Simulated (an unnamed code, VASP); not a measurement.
# CsBr in two plane-wave programs

Aim: how closely do two programs agree when they are given the same cell, functional and k mesh? The cell is taken from a series of runs on this material, whose earlier steps may have relaxed, scaled, displaced or heated it; both programs get it as it stands.

Program: the unnamed code. Level of theory: plane waves, with VASP 6.6.1 beside it; PBE0. Results are calculated unless marked as measured.

## Step 1: The structure

Symmetry: Pm-3m, No. 221, cubic system. The conventional cell has a = 4.286 Å, b = 4.286 Å, c = 4.286 Å, α = 90.00°, β = 90.00°, γ = 90.00°. Nearest to Cs lie 8 Br at 3.71 Å. Nearest to Br lie 8 Cs at 3.71 Å. Farther neighbours and most contacts between anions are not listed.

## Step 2: unnamed code: single point, PBE0

The unnamed code runs on its default PAW (the set named soft_2) files.

A single point takes one fixed geometry, so differences don't come from the geometry; what else differs is listed under the comparison.

File input.yaml:

```yaml
crystal:
  lattice:
    - [4.286, 0.0, 0.0]
    - [0.0, 4.286, 0.0]
    - [0.0, 0.0, 4.286]
  atoms:
    - { symbol: Cs, position: [0.0, 0.0, 0.0] }
    - { symbol: Br, position: [0.5, 0.5, 0.5] }
kpoints:
  mp_grid: { grid: [4, 4, 4] }
  band_path:
    path: [[0.0, 0.0, 0.0], [0.0, 0.5, 0.0], [0.5, 0.5, 0.0], [0.5, 0.5, 0.5]]
    npoints: 1
hamiltonian:
  xc: pbe0
scf:
  occupations: { method: gaussian, width: 0.02 }
  n_extra_bands: 5
output:
  eigenvalues: true
  populations: true
  write_density: true
  write_potential: true
  elf: true
  volumetric_format: npy
```

Command:

```
$ dft run input.yaml --threads 8 --pin off --max-ram 16384MiB --backend cpu --events-out ev --progress --plain --runs-dir out
```

Numbers of over 12 decimals in the logs are rounded to 6 here.

The log of the run:

```text
scf.n_extra_bands = 5 over 8 filled bands (N_el = 16.0): the run solves 13 bands
Engine: dft, aarch64-unknown-linux-gnu
Pseudopotentials: kind: paw
Pseudopotential: Cs, paw, valence charge 9, recommended cutoff 420 eV (normal), Cs.paw
Pseudopotential: Br, paw, valence charge 7, recommended cutoff 420 eV (normal), Br.paw
Functional definition: PBE0
  parameter a = 0.25
  parameter kappa = 0.804
  parameter beta = 0.066725
  exchange = (1 - a)*pbe_x(kappa = kappa, mu = beta*pi^2/3) + a*exact_x
  correlation = pbe_c(beta = beta)
Crystal: 2 atoms, lattice volume = 78.733 Å³
Basis set: ecut = 420 eV, 1551 PW (Γ)
Bands: 13, of which v1, the nominal top of the filled ones, is band 8 counted from 1 (7 counted from 0)
Symmetry: 48 space group operations
Space group: Pm-3m (ITA 221), of the structure as read, at distance tolerance 4.3e-5 Å
k-points: 10 of 64
Non-local potential: Cs, projectors of the file, l = 0: 3, l = 1: 2, l = 2: 2, l = 3: 2
Non-local potential: Br, projectors of the file, l = 0: 2, l = 1: 2, l = 2: 2
PAW form: soft (Blöchl's): semilocal exchange-correlation on the pseudo side does not see the compensation charge
PAW frozen core: Cs, regenerated for the run's functional, and the local potential with it (the file was generated under x = pbe(κ = 0.804, μ = 0.219515), c = pbe(β = 0.066725))
PAW frozen core: Br, regenerated for the run's functional, and the local potential with it (the file was generated under x = pbe(κ = 0.804, μ = 0.219515), c = pbe(β = 0.066725))
PAW one-centre angular grid: Cs, 194 points (default); XC on 64 Gauss nodes
PAW one-centre angular grid: Br, 110 points (default); XC on 64 Gauss nodes
Initial density: superposition of atomic densities (neutral atoms: chi_scale 0, normalization atom), corrected by the library's trained network
Initial wavefunctions: pseudopotential atomic-orbital guess
Functional: x = pbe(κ = 0.804, μ = 0.219515), c = pbe(β = 0.066725), warm-up for x = 0.75 pbe(κ = 0.804, μ = 0.219515) + 0.25 exact, c = pbe(β = 0.066725)
SCF iter   1: F=—  HF=-8457.459867 eV  |F-HF|=—  |Δ(HF+E_count)|=         —  Δρ=1.08e-3  dr2=1.50e-3  ethr=1.77e-3  ⟨swp⟩=2.4  Hψ=1021  notcnv=0
preconditioner: auto → none  [insulator: Δε(μ)=4.510 eV  Ē_g=12.088 eV  σ=0.020 eV  W_gap=1.00  n_scr=18 (ndim 8)  ℏωp=15.7 eV  f_vac=0.000  D(μ)=0.00/eV (n_scr^D=0)]
iter 2 solved again at ethr=2.13e-7 eV; its pass at ethr=9.35e-6 eV (dr2=3.40e-5 eV) is discarded
SCF iter   2: F=-8457.459694 eV  HF=-8457.459632 eV  |F-HF|=6.20e-5  |Δ(HF+E_count)|=   2.35e-4  Δρ=1.89e-4  dr2=3.26e-5  ethr=2.13e-7  ⟨swp⟩=3.9  Hψ=713  notcnv=0  defer=1
SCF 1 stopped early in 2 iterations: F = -8457.459694 eV  dr2 = 3.26e-5
  greatest PAW one-centre occupation: 0.925 electrons in one spin orbital (limit 2), on the Cs atom at site 0 (counted from 0), in its partial waves of l = 0
Initial density: handed on by an earlier stage of this run
Initial wavefunctions: those handed on with the density
Functional: x = 0.75 pbe(κ = 0.804, μ = 0.219515) + 0.25 exact, c = pbe(β = 0.066725)
Frozen-core exchange: fock
SCF iter   1: F=—  HF=-8463.377604 eV  |F-HF|=—  |Δ(HF+E_count)|=         —  Δρ=2.50e-3  dr2=5.04e-3  ethr=2.04e-6  ⟨swp⟩=9.1  Hψ=749  notcnv=0
preconditioner: auto → none  [insulator: Δε(μ)=6.430 eV  Ē_g=14.433 eV  σ=0.020 eV  W_gap=1.00  n_scr=18 (ndim 8)  ℏωp=15.7 eV  f_vac=0.000  D(μ)=0.00/eV (n_scr^D=0)]
SCF iter   2: F=—  HF=-8463.375673 eV  |F-HF|=—  |Δ(HF+E_count)|=   1.93e-3  Δρ=1.08e-3  dr2=7.94e-4  ethr=2.04e-6  ⟨swp⟩=3.9  Hψ=408  notcnv=0
SCF iter   3: F=—  HF=-8463.377910 eV  |F-HF|=—  |Δ(HF+E_count)|=   2.24e-3  Δρ=4.30e-4  dr2=1.70e-4  ethr=2.04e-6  ⟨swp⟩=3.4  Hψ=293  notcnv=0  defer=1
SCF iter   4: F=—  HF=-8463.377861 eV  |F-HF|=—  |Δ(HF+E_count)|=   4.89e-5  Δρ=7.21e-5  dr2=8.55e-6  ethr=9.67e-7  ⟨swp⟩=2.9  Hψ=232  notcnv=0
SCF iter   5: F=-8463.377894 eV  HF=-8463.377895 eV  |F-HF|=6.72e-7  |Δ(HF+E_count)|=   3.35e-5  Δρ=3.36e-5  dr2=1.83e-6  ethr=2.39e-8  ⟨swp⟩=4.3  Hψ=349  notcnv=0
SCF 2 stopped early in 5 iterations: F = -8463.377894 eV  dr2 = 1.83e-6
  greatest PAW one-centre occupation: 0.927 electrons in one spin orbital (limit 2), on the Cs atom at site 0 (counted from 0), in its partial waves of l = 0
hybrid outer 1: dexx = +3.249e-3 eV, tail = 1.48e-5 eV
Frozen-core exchange: fock
SCF iter   1: F=—  HF=-8463.378238 eV  |F-HF|=—  |Δ(HF+E_count)|=         —  Δρ=2.36e-5  dr2=1.25e-7  ethr=4.62e-7  ⟨swp⟩=4.0  Hψ=362  notcnv=0
preconditioner: auto → none  [insulator: Δε(μ)=6.407 eV  Ē_g=14.427 eV  σ=0.020 eV  W_gap=1.00  n_scr=18 (ndim 8)  ℏωp=15.7 eV  f_vac=0.000  D(μ)=0.00/eV (n_scr^D=0)]
SCF iter   2: F=-8463.378238 eV  HF=-8463.378238 eV  |F-HF|=1.27e-8  |Δ(HF+E_count)|=   1.43e-7  Δρ=1.20e-5  dr2=5.56e-8  ethr=7.19e-10  ⟨swp⟩=4.8  Hψ=364  notcnv=0
SCF 3 converged in 2 iterations: F = -8463.378238 eV  dr2 = 5.56e-8
hybrid outer 2: dexx = +2.582e-7 eV, tail = 1.30e-7 eV, Δε = 1.92e-3 eV (about 1.75e-4 eV left of the loop's levels)
NSCF: frozen V_eff on 4 k-points
hybrid SCF converged: 2 outer / 7 inner (+2 warm-up), last move |dexx| = 2.58e-7 eV, tail = 1.30e-7 eV
Stability not checked: this state was not tested for a lower state beside it, because the functional holds exact exchange (a hybrid, or Hartree-Fock), whose exchange loop this test does not read (fock_operator; see scf.lower_state_search)
Free energy (F): -8463.378238 eV
Frozen-core exchange: fock
Harris-Foulkes:  -8463.378238 eV  (|F-HF|=1.27e-8)
Internal energy: -8463.378238 eV  (E = F + TS)
E sigma→0 (E₀):  -8463.378238 eV
Fermi energy:    5.087341 eV
--- Per-component energies (eV) ---
  E_band       = -83.386613
  E_kinetic    = 276.559893
  E_local      = -412.818671  (includes V_loc(G=0)·N_el)
  E_nonlocal   = 100.030608
  E_hartree    = 121.710207
  E_xc         = -337.679591
  E_vxc        = -179.296752  (∫ρ·V_xc dr)
  E_exx        = -36.084748  (= α·E_x^exact, valence–valence)
  E_paw        = -7385.242715  (= ΣΔE_a)
  E_vpaw       = -39.113897  (= ΣTr[D̂ρ^β])
  E_aug_tail   = -0.000001  (compensation charges beyond the density's cutoff)
  E_ewald      = -789.347517
  E_core_change = -0.505701  (= ΣΔE_core)
  E_smearing   = -0.000000  (= −TS)
  E_closure    = -0.000000  (closes the sum)
  Σ components = -8463.378238   (vs F -8463.378238, Δ=0.00e0)
--- Band table (eV; the first three rows and the last of 10) ---
  k-point 0: bands = [... 4 lower, -4.7923, 1.8839, 1.8839, 1.8839, 8.2908, 8.6711, 8.6711, 13.1798, ... 1 higher]
  k-point 1: bands = [... 4 lower, -4.7322, 1.0890, 1.7742, 1.7742, 9.0844, 9.6403, 9.9879, 12.8992, ... 1 higher]
  k-point 2: bands = [... 4 lower, -4.6699, 0.4596, 1.6598, 1.6598, 9.7777, 11.2264, 11.6295, 11.9704, ... 1 higher]
  k-point 9: bands = [... 4 lower, -5.2178, 0.6085, 0.6085, 0.6085, 12.3320, 12.3320, 12.3320, 13.0383, ... 1 higher]
--- Löwdin populations: 2 sites ---
  site symbol       q [e]
     0     Cs      8.2415
     1     Br      7.6904
  spilling = 0.004257 (of n_electrons = 16.000000)
```

Wall time 7.8 s (8 threads of Arm Neoverse V1, shared host); peak memory 1.3 GiB.

In the SCF lines HF is the Harris–Foulkes energy and dr2 the Hartree energy of the density residual, in eV; the loop may stop once dr2 is under the threshold and the program's other checks hold. Hψ counts applications of the Hamiltonian.

## Step 3: VASP: single point, PBE0

The same cell, functional, mesh and smearing now go to VASP, with its own data sets.

Lines of VASP's logs that name or quote its potential files are left out.

The run reads the wave functions of an earlier VASP run, which isn't shown here.

File INCAR:

```
SYSTEM = CsBr
PREC = Accurate
ENCUT = 400
EDIFF = 1E-06
NELM = 100
ISMEAR = 0
SIGMA = 0.02
LREAL = .FALSE.
ALGO = Normal
LHFCALC = .TRUE.
AEXX = 0.25
GGA = PE
LASPH = .TRUE.
NBANDS = 14
PRECFOCK = Fast
LORBIT = 11
LWAVE = .FALSE.
LCHARG = .FALSE.
KPAR = 8
ISIF = 2
```

File POSCAR:

```
CsBr
1.0
    4.2860000000      0.0000000000      0.0000000000
    0.0000000000      4.2860000000      0.0000000000
    0.0000000000      0.0000000000      4.2860000000
Cs Br
1 1
Direct
    0.0000000000      0.0000000000      0.0000000000
    0.5000000000      0.5000000000      0.5000000000
```

File KPOINTS:

```
Automatic mesh
0
Gamma
4 4 4
0 0 0
```

The projector-augmented-wave data sets are Cs_sv and Br (PBE family, release 64).

Command:

```
$ mpirun -np 8 vasp_std
```

The log of the run:

```text
[banner, memory and clock lines left out]
running    8 mpi-ranks, on    1 nodes
 distrk:  each k-point on    1 cores,    8 groups
 distr:  one band on    1 cores,    1 groups

 POSCAR found type information on POSCAR CsBr
 POSCAR found :  2 types and       2 ions
|                                                                             |
|           W    W    AA    RRRRR   N    N  II  N    N   GGGG   !!!           |
|           W    W   A  A   R    R  NN   N  II  NN   N  G    G  !!!           |
|           W    W  A    A  R    R  N N  N  II  N N  N  G       !!!           |
|           W WW W  AAAAAA  RRRRR   N  N N  II  N  N N  G  GGG   !            |
|           WW  WW  A    A  R   R   N   NN  II  N   NN  G    G                |
|           W    W  A    A  R    R  N    N  II  N    N   GGGG   !!!           |
|                                                                             |
|     For optimal performance we recommend to set                             |
|       NCORE = 2 up to number-of-cores-per-socket                            |
|     NCORE specifies how many cores store one orbital (NPAR=cpu/NCORE).      |
|     This setting can greatly improve the performance of VASP for DFT.       |
|     The default, NCORE=1 might be grossly inefficient on modern             |
|     multi-core architectures or massively parallel machines. Do your        |
|     Unfortunately you need to use the default for GW and RPA                |
|     calculations (for HF NCORE is supported but not extensively tested      |
|     yet).                                                                   |
|                                                                             |

 LDA part: xc-table for (Slater+PW92), standard interpolation
 found WAVECAR, reading the header
 POSCAR, INCAR and KPOINTS ok, starting setup
 FFT: planning ... GRIDC
 FFT: planning ... GRID_SOFT
 FFT: planning ... GRID
 reading WAVECAR
 the WAVECAR file was read successfully
 initial charge from wavefunction
 entering main loop
       N       E                     dE             d eps       ncg     rms          rms(c)
DAV:   1    -0.752031053863E+01   -0.75203E+01   -0.35002E-01   280   0.446E+00    0.105E+00
DAV:   2    -0.752289310629E+01   -0.25826E-02   -0.65050E-03   316   0.528E-01    0.680E-01
DAV:   3    -0.752207747370E+01    0.81563E-03   -0.66883E-04   310   0.176E-01    0.404E-01
DAV:   4    -0.752184430567E+01    0.23317E-03   -0.25154E-04   310   0.105E-01    0.238E-01
DAV:   5    -0.752178314879E+01    0.61157E-04   -0.58687E-05   310   0.531E-02    0.141E-01
DAV:   6    -0.752176465828E+01    0.18491E-04   -0.11973E-05   328   0.270E-02    0.827E-02
DAV:   7    -0.752175954715E+01    0.51111E-05   -0.33564E-06   334   0.157E-02    0.485E-02
DAV:   8    -0.752175874870E+01    0.79845E-06   -0.10579E-06   212   0.965E-03
   1 F= -.75217587E+01 E0= -.75217587E+01  d E =-.100296E-25
```

Parts of OUTCAR (step 3):

```text
ion  position               nearest neighbor table
   1  0.000  0.000  0.000-
   2  0.500  0.500  0.500-

  LATTYP: Found a simple cubic cell.
 ALAT       =     4.2860000000

 Subroutine GETGRP returns: Found 48 space group operations
 (whereof 48 operations were pure point group operations)

The static configuration has the point symmetry O_h .

 Found     10 irreducible k-points:

   k-points           NKPTS =     10   k-points in BZ     NKDIM =     64   number of bands    NBANDS=     14

   dimension x,y,z NGX =    28 NGY =   28 NGZ =   28
   dimension x,y,z NGXF=    56 NGYF=   56 NGZF=   56

   ENCUT  =  400.0 eV  29.40 Ry    5.42 a.u.   6.99  6.99  6.99*2*pi/ulx,y,z

   NELECT =      16.0000    total number of electrons

 k-points in reciprocal lattice and weights: Automatic mesh
   0.00000000  0.00000000  0.00000000       0.016
   0.25000000  0.00000000  0.00000000       0.094
   0.50000000  0.00000000  0.00000000       0.047
   0.25000000  0.25000000  0.00000000       0.188
   0.50000000  0.25000000  0.00000000       0.188
   0.50000000  0.50000000  0.00000000       0.047
   0.25000000  0.25000000  0.25000000       0.125
   0.50000000  0.25000000  0.25000000       0.188
   0.50000000  0.50000000  0.25000000       0.094
   0.50000000  0.50000000  0.50000000       0.016

  exchange ACFDT corr.  =         0.00000000  see jH, gK, PRB 81, 115126

 average (electrostatic) potential at core
       1 -44.4795       2 -59.4402

 E-fermi :  -1.3916

 k-point     1 :       0.0000    0.0000    0.0000
  band No.  band energies     occupation
    ...
      4      -8.2207      2.00000
      5      -8.2207      2.00000
      6      -1.5363      2.00000
      7      -1.5363      2.00000
      8      -1.5363      2.00000
      9       4.8753      0.00000
     10       5.2654      0.00000
     11       5.2654      0.00000
     12       9.7753      0.00000
     13       9.7753      0.00000
    ...

 k-point     2 :       0.2500    0.0000    0.0000
  band No.  band energies     occupation
    ...
      4      -8.1611      2.00000
      5      -8.1611      2.00000
      6      -2.3291      2.00000
      7      -1.6467      2.00000
      8      -1.6467      2.00000
      9       5.6830      0.00000
     10       6.2220      0.00000
     11       6.5907      0.00000
     12       9.5166      0.00000
     13       9.5166      0.00000
    ...

 k-point     3 :       0.5000    0.0000    0.0000
  band No.  band energies     occupation
    ...
      4      -8.0993      2.00000
      5      -8.0993      2.00000
      6      -2.9564      2.00000
      7      -1.7618      2.00000
      8      -1.7618      2.00000
      9       6.3723      0.00000
     10       7.8149      0.00000
     11       8.2084      0.00000
     12       8.7235      0.00000
     13       9.5300      0.00000
    ...

  Total        0.3021664      0.3021664      0.3021664     -0.0000000     -0.0000000     -0.0000000
  in kB        6.1489406      6.1489406      6.1489406     -0.0000000     -0.0000000     -0.0000000
  external PRESSURE =       6.1489406 kB  Pullay stress =       0.0000000 kB

  energy-cutoff  :      400.00
  volume of cell :       78.73
      direct lattice vectors                 reciprocal lattice vectors
     4.286000000  0.000000000  0.000000000     0.233317779  0.000000000  0.000000000
     0.000000000  4.286000000  0.000000000     0.000000000  0.233317779  0.000000000
     0.000000000  0.000000000  4.286000000     0.000000000  0.000000000  0.233317779

 POSITION                                       TOTAL-FORCE (eV/Angst)
 -----------------------------------------------------------------------------------
      0.00000      0.00000      0.00000         0.000000      0.000000      0.000000
      2.14300      2.14300      2.14300         0.000000      0.000000      0.000000
 -----------------------------------------------------------------------------------
    total drift:                                0.000000      0.000000      0.000000

  FREE ENERGIE OF THE ION-ELECTRON SYSTEM (eV)
  ---------------------------------------------------
  free  energy   TOTEN  =        -7.5217587487 eV

  energy  without entropy=       -7.5217587487  energy(sigma->0) =       -7.52175875

 total charge
# of ion       s       p       d       tot
------------------------------------------
    1        2.138   4.739   0.026   6.903
    2        1.594   3.323   0.002   4.918
--------------------------------------------------
tot          3.732   8.061   0.027  11.821

[... 3 further parts left out ...]
```

The k-mesh is coarse for unscreened exact exchange, which converges slowly with it.

## Step 4: Differences

Known differences besides the potentials themselves: exact exchange at q = 0 is treated differently, which shows on coarse meshes; VASP keeps PBE cores, the unnamed code makes them for the functional; the cutoff is 420 eV in the unnamed code and 400 eV in VASP; VASP takes a coarser grid for exact exchange (PRECFOCK = Fast). Total energies have different zeros and are not compared.

Both answers:

```
              quantity  unnamed  VASP  difference
gap on the k mesh (eV)   6.407  6.412      -0.005
```

A gap on the mesh is an upper bound, since the band edges may lie between its points.

## Step 5: What came out

```
difference in gap on the k mesh (single point, PBE0) : -0.0046 eV
```

**Reading.** The difference in gap on the k mesh is -0.0046 eV (single point, PBE0), within the 0.08 eV picked in this series as the mark of a large difference. Such differences can come from data sets, numerical settings and the points named under the comparisons, not from the functional's error against experiment.

[Lines on the potential files, build, host, timing and source positions are cut from VASP's logs without a mark.]

[Logs are printed without paths, hosts, clocks, repeated set-up lines and the standing remarks that a program may print on its own settings, such as how far it seeks lower states.]

[Hosts, paths, dates, database ids (printed as entryN), source tags and the programs' standing remarks are cut or masked in the printed files.]

[VASP runs that did not converge can be left out without a line of their own.]
